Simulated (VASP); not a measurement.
# Cu2SeS with TPSS + D2: from relaxation to properties

Wanted: the relaxed cell of Cu2SeS and its properties. The steps: rough relaxation of the start cell, full relaxation (TPSS + D2), density, ELF and potential (TPSS + D2), band structure (TPSS + D2), total and projected DOS (TPSS + D2) and band structure (TPSS + D2 + SOC). The cell is invented: it takes the structure of a Materials Project entry for CuS (space group 216 there), with some of its atoms replaced by other elements, volume scaled by an estimate. It may not be a known or stable phase. Left out of this account: 1 further run (core levels: core levels are not valid at this level).

Main program and level: VASP 6.6.1; TPSS with D2, no spin polarisation; plane waves and PAW (Se, Cu, S).

## 1. Set-up

Before any relaxation, the start is as follows. The structure is trigonal, space group R3m (No. 160). The conventional cell has a = 3.687 Å, b = 3.687 Å, c = 18.062 Å, α = 90.00°, β = 90.00°, γ = 120.00°. Nearest to Se lie 4 Cu at 2.26 Å. Nearest to Cu lie 3 S at 2.26 Å and 1 Se at 2.26 Å. Nearest to Cu lie 3 Se at 2.26 Å and 1 S at 2.26 Å. Nearest to S lie 4 Cu at 2.26 Å. It derives from CuS. it takes the structure of a Materials Project entry for CuS (space group 216 there), with some of its atoms replaced by other elements, volume scaled by an estimate. Farther neighbours and most contacts between anions are not listed.

Structure file:

```xyz
4
Lattice="1.8434 1.0643 6.0206 -1.8434 1.0643 6.0206 0.0000 -2.1286 6.0206" Properties=species:S:1:pos:R:3 pbc="T T T"
Se    0.0000    0.0000    0.0000
Cu    0.0000    0.0000    2.2577
Cu    0.0000    0.0000   11.2886
S     0.0000    0.0000    9.0309
```

## 2. Rough relaxation of the start cell

The start is only an estimate, so a cheap relaxation brings it near a minimum before any careful run. TPSS is an older meta-GGA. A dispersion term adds the long-range attraction that semilocal functionals lack. D2 adds a pairwise C6 term with fixed coefficients.

INCAR

```
SYSTEM = Cu2SeS
PREC = Normal
ENCUT = 400
EDIFF = 1E-05
NELM = 60
ISMEAR = -1
SIGMA = 0.05
LREAL = .FALSE.
ALGO = Normal
METAGGA = TPSS
IVDW = 10
LASPH = .TRUE.
NBANDS = 23
LORBIT = 11
LWAVE = .FALSE.
LCHARG = .FALSE.
KPAR = 2
IBRION = 2
NSW = 40
ISIF = 3
EDIFFG = -0.04
```

POSCAR

```
Cu2SeS
1.0
    1.8434200000      1.0642990000      6.0205850000
   -1.8434200000      1.0642990000      6.0205850000
    0.0000000000     -2.1285980000      6.0205850000
Se Cu S
1 2 1
Direct
    0.0000000000      0.0000000000      0.0000000000
    0.1250000000      0.1250000000      0.1250000000
    0.6250000000      0.6250000000      0.6250000000
    0.5000000000      0.5000000000      0.5000000000
```

KPOINTS

```
Automatic mesh
0
Gamma
5 5 5
0 0 0
```

PAW data sets: Se, Cu and S (PBE family, release 64).

The run is started by

```bash
$ mpirun -np 2 vasp_std
```

Log:

```text
[banner, memory and clock lines left out]
running    2 mpi-ranks, on    1 nodes
 distrk:  each k-point on    1 cores,    2 groups
 distr:  one band on    1 cores,    1 groups

 POSCAR found type information on POSCAR SeCuS
 POSCAR found :  3 types and       4 ions
|                                                                             |
|               ----> ADVICE to this user running VASP <----                  |
|                                                                             |
|     You enforced a specific xc type in the INCAR file but a different       |
|     [... a line on the potential file left out ...]
|     I HOPE YOU KNOW WHAT YOU ARE DOING!                                     |
|                                                                             |

 LDA part: xc-table for (None), standard interpolation
 POSCAR, INCAR and KPOINTS ok, starting setup
 FFT: planning ... GRIDC
 FFT: planning ... GRID_SOFT
 FFT: planning ... GRID
 WAVECAR not read
 entering main loop
       N       E                     dE             d eps       ncg     rms          rms(c)
DAV:   1     0.199307050234E+03    0.19931E+03   -0.13128E+04   874   0.155E+03
DAV:   2    -0.250238150725E+02   -0.22433E+03   -0.21459E+03   881   0.324E+02
DAV:   3    -0.450345341543E+02   -0.20011E+02   -0.19183E+02  1190   0.115E+02
DAV:   4    -0.458940232174E+02   -0.85949E+00   -0.85719E+00  1150   0.227E+01
DAV:   5    -0.459271517174E+02   -0.33128E-01   -0.33117E-01  1217   0.414E+00    0.165E+01
DAV:   6    -0.472109629887E+02   -0.12838E+01   -0.50989E+01  1159   0.181E+02    0.117E+01
DAV:   7    -0.440268512399E+02    0.31841E+01   -0.12146E+01  1105   0.112E+02    0.274E+00
DAV:   8    -0.441775907761E+02   -0.15074E+00   -0.18127E+00  1388   0.213E+01    0.217E+00
DAV:   9    -0.441507113639E+02    0.26879E-01   -0.17674E-01  1288   0.268E+01    0.157E+00
DAV:  10    -0.441281777569E+02    0.22534E-01   -0.10668E-01  1381   0.128E+01    0.527E-01
DAV:  11    -0.441293389616E+02   -0.11612E-02   -0.29445E-02  1395   0.316E+00    0.259E-01
DAV:  12    -0.441285468306E+02    0.79213E-03   -0.41373E-03  1334   0.113E+00    0.134E-01
DAV:  13    -0.441283499330E+02    0.19690E-03   -0.15339E-03  1459   0.102E+00    0.574E-02
DAV:  14    -0.441283438203E+02    0.61127E-05   -0.32957E-04  1395   0.233E-01    0.476E-02
DAV:  15    -0.441283541243E+02   -0.10304E-04   -0.19257E-04  1359   0.147E-01    0.234E-02
DAV:  16    -0.441283384564E+02    0.15668E-04   -0.28700E-05   963   0.126E-01    0.633E-03
DAV:  17    -0.441283412891E+02   -0.28327E-05   -0.18795E-05   781   0.287E-02
   1 F= -.45729122E+02 E0= -.45721196E+02  d E =-.457291E+02
 curvature:   0.00 expect dE= 0.000E+00 dE for cont linesearch  0.000E+00
 trial: gam= 0.00000 g(F)=  0.879E-01 g(S)=  0.359E-02 ort = 0.000E+00 (trialstep = 0.100E+01)
 search vector abs. value=  0.915E-01
 bond charge predicted
       N       E                     dE             d eps       ncg     rms          rms(c)
DAV:   1    -0.442704734975E+02   -0.14214E+00   -0.27756E+01  1311   0.474E+01    0.207E+00
DAV:   2    -0.442604711240E+02    0.10002E-01   -0.57807E-01  1084   0.235E+01    0.117E+00
DAV:   3    -0.442299224107E+02    0.30549E-01   -0.14809E-01  1091   0.142E+01    0.659E-01
DAV:   4    -0.442278629572E+02    0.20595E-02   -0.28211E-02  1268   0.864E+00    0.487E-01
DAV:   5    -0.442243917926E+02    0.34712E-02   -0.93461E-03  1388   0.391E+00    0.144E-01
DAV:   6    -0.442242913341E+02    0.10046E-03   -0.97963E-04  1392   0.440E-01    0.760E-02
DAV:   7    -0.442242514476E+02    0.39887E-04   -0.18556E-04  1374   0.119E-01    0.239E-02
DAV:   8    -0.442242443975E+02    0.70500E-05   -0.14897E-05   703   0.772E-02
   2 F= -.45798340E+02 E0= -.45790303E+02  d E =-.692178E-01
[... from here on, the cycles between the ionic steps are left out ...]
   3 F= -.45825040E+02 E0= -.45816778E+02  d E =-.959185E-01
   4 F= -.45847258E+02 E0= -.45839125E+02  d E =-.222174E-01
   5 F= -.45848076E+02 E0= -.45839928E+02  d E =-.230355E-01
   6 F= -.45853465E+02 E0= -.45845126E+02  d E =-.538934E-02
   7 F= -.45853479E+02 E0= -.45845143E+02  d E =-.540349E-02
   8 F= -.45853479E+02 E0= -.45845156E+02  d E =-.540318E-02
   9 F= -.45853451E+02 E0= -.45845143E+02  d E =0.276956E-04
 trial-energy change:    0.000028  1 .order   -0.000017   -0.000934    0.000899
 step:   0.5433(harm=  0.5854)  dis= 0.00276  next Energy=   -45.853695 (dE=-0.216E-03)
 bond charge predicted
       N       E                     dE             d eps       ncg     rms          rms(c)
DAV:   1    -0.442445084841E+02   -0.28355E-02   -0.50698E-02  1325   0.236E+00    0.203E-01
DAV:   2    -0.442444313033E+02    0.77181E-04   -0.53720E-03  1172   0.222E+00    0.127E-01
DAV:   3    -0.442441360732E+02    0.29523E-03   -0.14648E-03  1108   0.180E+00    0.849E-02
DAV:   4    -0.442440821916E+02    0.53882E-04   -0.40463E-04  1223   0.117E+00    0.520E-02
DAV:   5    -0.442440469892E+02    0.35202E-04   -0.12701E-04  1325   0.457E-01    0.194E-02
DAV:   6    -0.442440427548E+02    0.42345E-05   -0.84522E-06   444   0.797E-02
  10 F= -.45853661E+02 E0= -.45845347E+02  d E =-.182115E-03
 curvature:  -0.37 expect dE=-0.251E-04 dE for cont linesearch -0.178E-05
 trial: gam=-0.02839 g(F)=  0.337E-04 g(S)=  0.336E-04 ort = 0.705E-04 (trialstep = 0.103E+01)
 search vector abs. value=  0.641E-04
 reached required accuracy - stopping structural energy minimisation
```

Elapsed: 2.9 min, on 2 MPI ranks of Intel Xeon 6975P-C (Granite Rapids), shared host; peak memory 0.38 GiB; 5.8 min of CPU time.

Lines that name or quote the potential files are left out of all logs, and their timing lines are given in words.

From OUTCAR (step 2):

```text
ion  position               nearest neighbor table
   1  0.000  0.000  0.000-   3 2.26   3 2.26   3 2.26   2 2.26
   2  0.125  0.125  0.125-   4 2.26   4 2.26   4 2.26   1 2.26
   3  0.625  0.625  0.625-   1 2.26   1 2.26   1 2.26   4 2.26
   4  0.500  0.500  0.500-   2 2.26   2 2.26   2 2.26   3 2.26

  LATTYP: Found a trigonal (rhomboedric) cell.
 ALAT       =     6.3857946569
 COS(alpha) =     0.8333333572

 Subroutine GETGRP returns: Found  6 space group operations
 (whereof  6 operations were pure point group operations)

The static configuration has the point symmetry C_3v.

 Found     19 irreducible k-points:

   k-points           NKPTS =     19   k-points in BZ     NKDIM =     19   number of bands    NBANDS=     23

   dimension x,y,z NGX =    32 NGY =   32 NGZ =   32
   dimension x,y,z NGXF=    64 NGYF=   64 NGZF=   64

   ENCUT  =  400.0 eV  29.40 Ry    5.42 a.u.  10.41 10.41 10.41*2*pi/ulx,y,z

   NELECT =      34.0000    total number of electrons

 k-points in reciprocal lattice and weights: Automatic mesh
   0.00000000  0.00000000  0.00000000       0.008
   0.20000000  0.00000000 -0.00000000       0.048
   0.40000000 -0.00000000 -0.00000000       0.048
   0.20000000  0.20000000 -0.00000000       0.048
   0.40000000  0.20000000 -0.00000000       0.096
  -0.40000000  0.20000000  0.00000000       0.096
  -0.20000000  0.20000000  0.00000000       0.048
   0.40000000  0.40000000 -0.00000000       0.048
  -0.40000000  0.40000000  0.00000000       0.048
[...]
0.40000000  0.40000000  0.40000000       0.016
  -0.40000000  0.40000000  0.40000000       0.048

 average (electrostatic) potential at core
       1 -54.6943       2 -68.2094       3 -68.3079       4 -87.6563

 E-fermi :   4.5541

 k-point     1 :       0.0000    0.0000    0.0000
  band No.  band energies     occupation
    ...
      9       1.7466      2.00000
     10       1.7466      2.00000
     11       1.8924      2.00000
     12       1.8924      2.00000
     13       1.9941      2.00000
     14       4.7333      0.05403
     15       4.7333      0.05403
     16       5.8057      0.00000
     17       5.9534      0.00000
     18       5.9534      0.00000
    ...

 k-point     2 :       0.2000    0.0000   -0.0000
  band No.  band energies     occupation
    ...
     12       1.8690      2.00000
     13       2.1414      2.00000
     14       3.3474      2.00000
     15       4.2929      1.98930
     16       4.3006      1.98753
     17       5.2002      0.00000
     18       5.3003      0.00000
     19       9.5140      0.00000
     20      10.2757      0.00000
     21      11.1622      0.00000
    ...

 k-point     3 :       0.4000   -0.0000   -0.0000
  band No.  band energies     occupation
    ...
     14       2.6183      2.00000
     15       2.8004      2.00000
     16       3.6801      2.00000
     17       3.9972      1.99997
     18       4.1741      1.99900
     19       9.6394      0.00000
     20       9.9411      0.00000
     21      11.3553      0.00000
     22      12.3881      0.00000
     23      13.0006      0.00000

  Number of pair interactions contributing to vdW energy:   73922

  Edisp (eV):   -1.60962

  Total      -0.03665    -0.03665     0.01014     0.00000     0.00000     0.00000
  in kB      -0.82960    -0.82960     0.22951     0.00000     0.00000     0.00000
  external pressure =       -0.48 kB  Pullay stress =        0.00 kB

  energy-cutoff  :      400.00
  volume of cell :       70.78
      direct lattice vectors                 reciprocal lattice vectors
     1.840527052  1.062628756  6.031324027     0.271661315  0.156843738  0.055267025
    -1.840527052  1.062628756  6.031324027    -0.271661315  0.156843738  0.055267025
     0.000000000 -2.125257512  6.031324027     0.000000000 -0.313687477  0.055267025

 POSITION                                       TOTAL-FORCE (eV/Angst)
 -----------------------------------------------------------------------------------
      0.00000      0.00000      0.04151         0.000000      0.000000      0.009106
      0.00000      0.00000      2.39229         0.000000     -0.000000     -0.014164
      0.00000      0.00000     11.18154         0.000000      0.000000     -0.011646
      0.00000      0.00000      9.00213         0.000000     -0.000000      0.016703
 -----------------------------------------------------------------------------------
    total drift:                               -0.000000     -0.000005     -0.000090

  FREE ENERGIE OF THE ION-ELECTRON SYSTEM (eV)
  ---------------------------------------------------
  free  energy   TOTEN  =       -45.8536610987 eV

  energy  without entropy=      -45.8370321950  energy(sigma->0) =      -45.84534665

 reached required accuracy - stopping structural energy minimisation

 total charge
# of ion       s       p       d       tot
------------------------------------------
    1        1.451   2.353   0.066   3.870
    2        0.430   0.466   9.170  10.066
    3        0.440   0.458   9.170  10.068
    4        1.322   2.393   0.000   3.715
--------------------------------------------------
tot          3.643   5.671  18.406  27.720

[... 3 further parts left out ...]
```

This run has no spin polarisation, although Cu can carry a moment. The k-mesh is coarse for a metal. This relaxation is a rough one on cheap settings, only to bring the start near its minimum. The PAW data sets were made with PBE, which is usual practice but a small mismatch for other functionals. The run keeps the 6 symmetry operations of its start, so it cannot find a distortion of lower symmetry.

The steps of the relaxation:

```tsv
step	energy less that of the first step (eV)	largest force (eV/Å)	pressure (GPa)	volume (Å³)
1	0.0000	0.9580	0.70	70.87
2	-0.0692	0.5626	-0.79	71.67
3	-0.0959	0.3788	-1.97	72.51
4	-0.1181	0.2542	1.33	70.13
5	-0.1190	0.2618	0.77	70.54
6	-0.1243	0.0651	0.22	70.86
7	-0.1244	0.0518	-0.14	70.85
8	-0.1244	0.0603	-0.13	70.84
9	-0.1243	0.0350	0.48	70.71
10	-0.1245	0.0167	-0.05	70.78
```

```tsv
conventional cell, symmetrised	before	after	change
a (Å)	3.687	3.681	-0.2 %
b (Å)	3.687	3.681	-0.2 %
c (Å)	18.062	18.094	+0.2 %
volume (Å³/atom)	17.72	17.69	-0.1 %
```

The atoms that moved most (Å, as changes of fractional coordinates times the final cell):

```tsv
atom	dx	dy	dz	length
Cu2	0.000	0.000	0.131	0.131
Cu3	0.000	0.000	-0.127	0.127
S4	0.000	0.000	-0.045	0.045
Se1	0.000	0.000	0.042	0.042
```

Final coordinates:

```xyz
4
Lattice="1.8405 1.0626 6.0313 -1.8405 1.0626 6.0313 0.0000 -2.1253 6.0313" Properties=species:S:1:pos:R:3 pbc="T T T"
Se    0.0000    0.0000    0.0415
Cu    0.0000    0.0000    2.3923
Cu    0.0000    0.0000   11.1815
S     0.0000    0.0000    9.0021
```

This step gave:

```
electrons                       : 34
bands                           : 23
irreducible k-points            : 19
symmetry operations             : 6
free energy (TOTEN)             : -45.85 eV
energy at zero smearing         : -45.85 eV
Fermi energy                    : 4.554 eV
pressure                        : -0.04766 GPa
metallic                        : yes
SCF cycles over all ionic steps : 79
```

It ends with a largest force of 0.017 eV/Å and a pressure of -0.05 GPa.

(Continued in part 2 of 4.)

[Lines on the potential files, build, host, timing and source positions are cut from VASP's logs without a mark.]

[Logs are printed without paths, hosts, clocks, repeated set-up lines and the standing remarks that a program may print on its own settings, such as how far it seeks lower states.]

[Hosts, paths, dates, database ids (printed as entryN), source tags and the programs' standing remarks are cut or masked in the printed files.]

[A measured line is paired with the nearest computed mode of its activity, which favours agreement.]

[In band tables of VASP the shares of atoms and orbitals are scaled to a sum of 1 inside the atoms' spheres.]
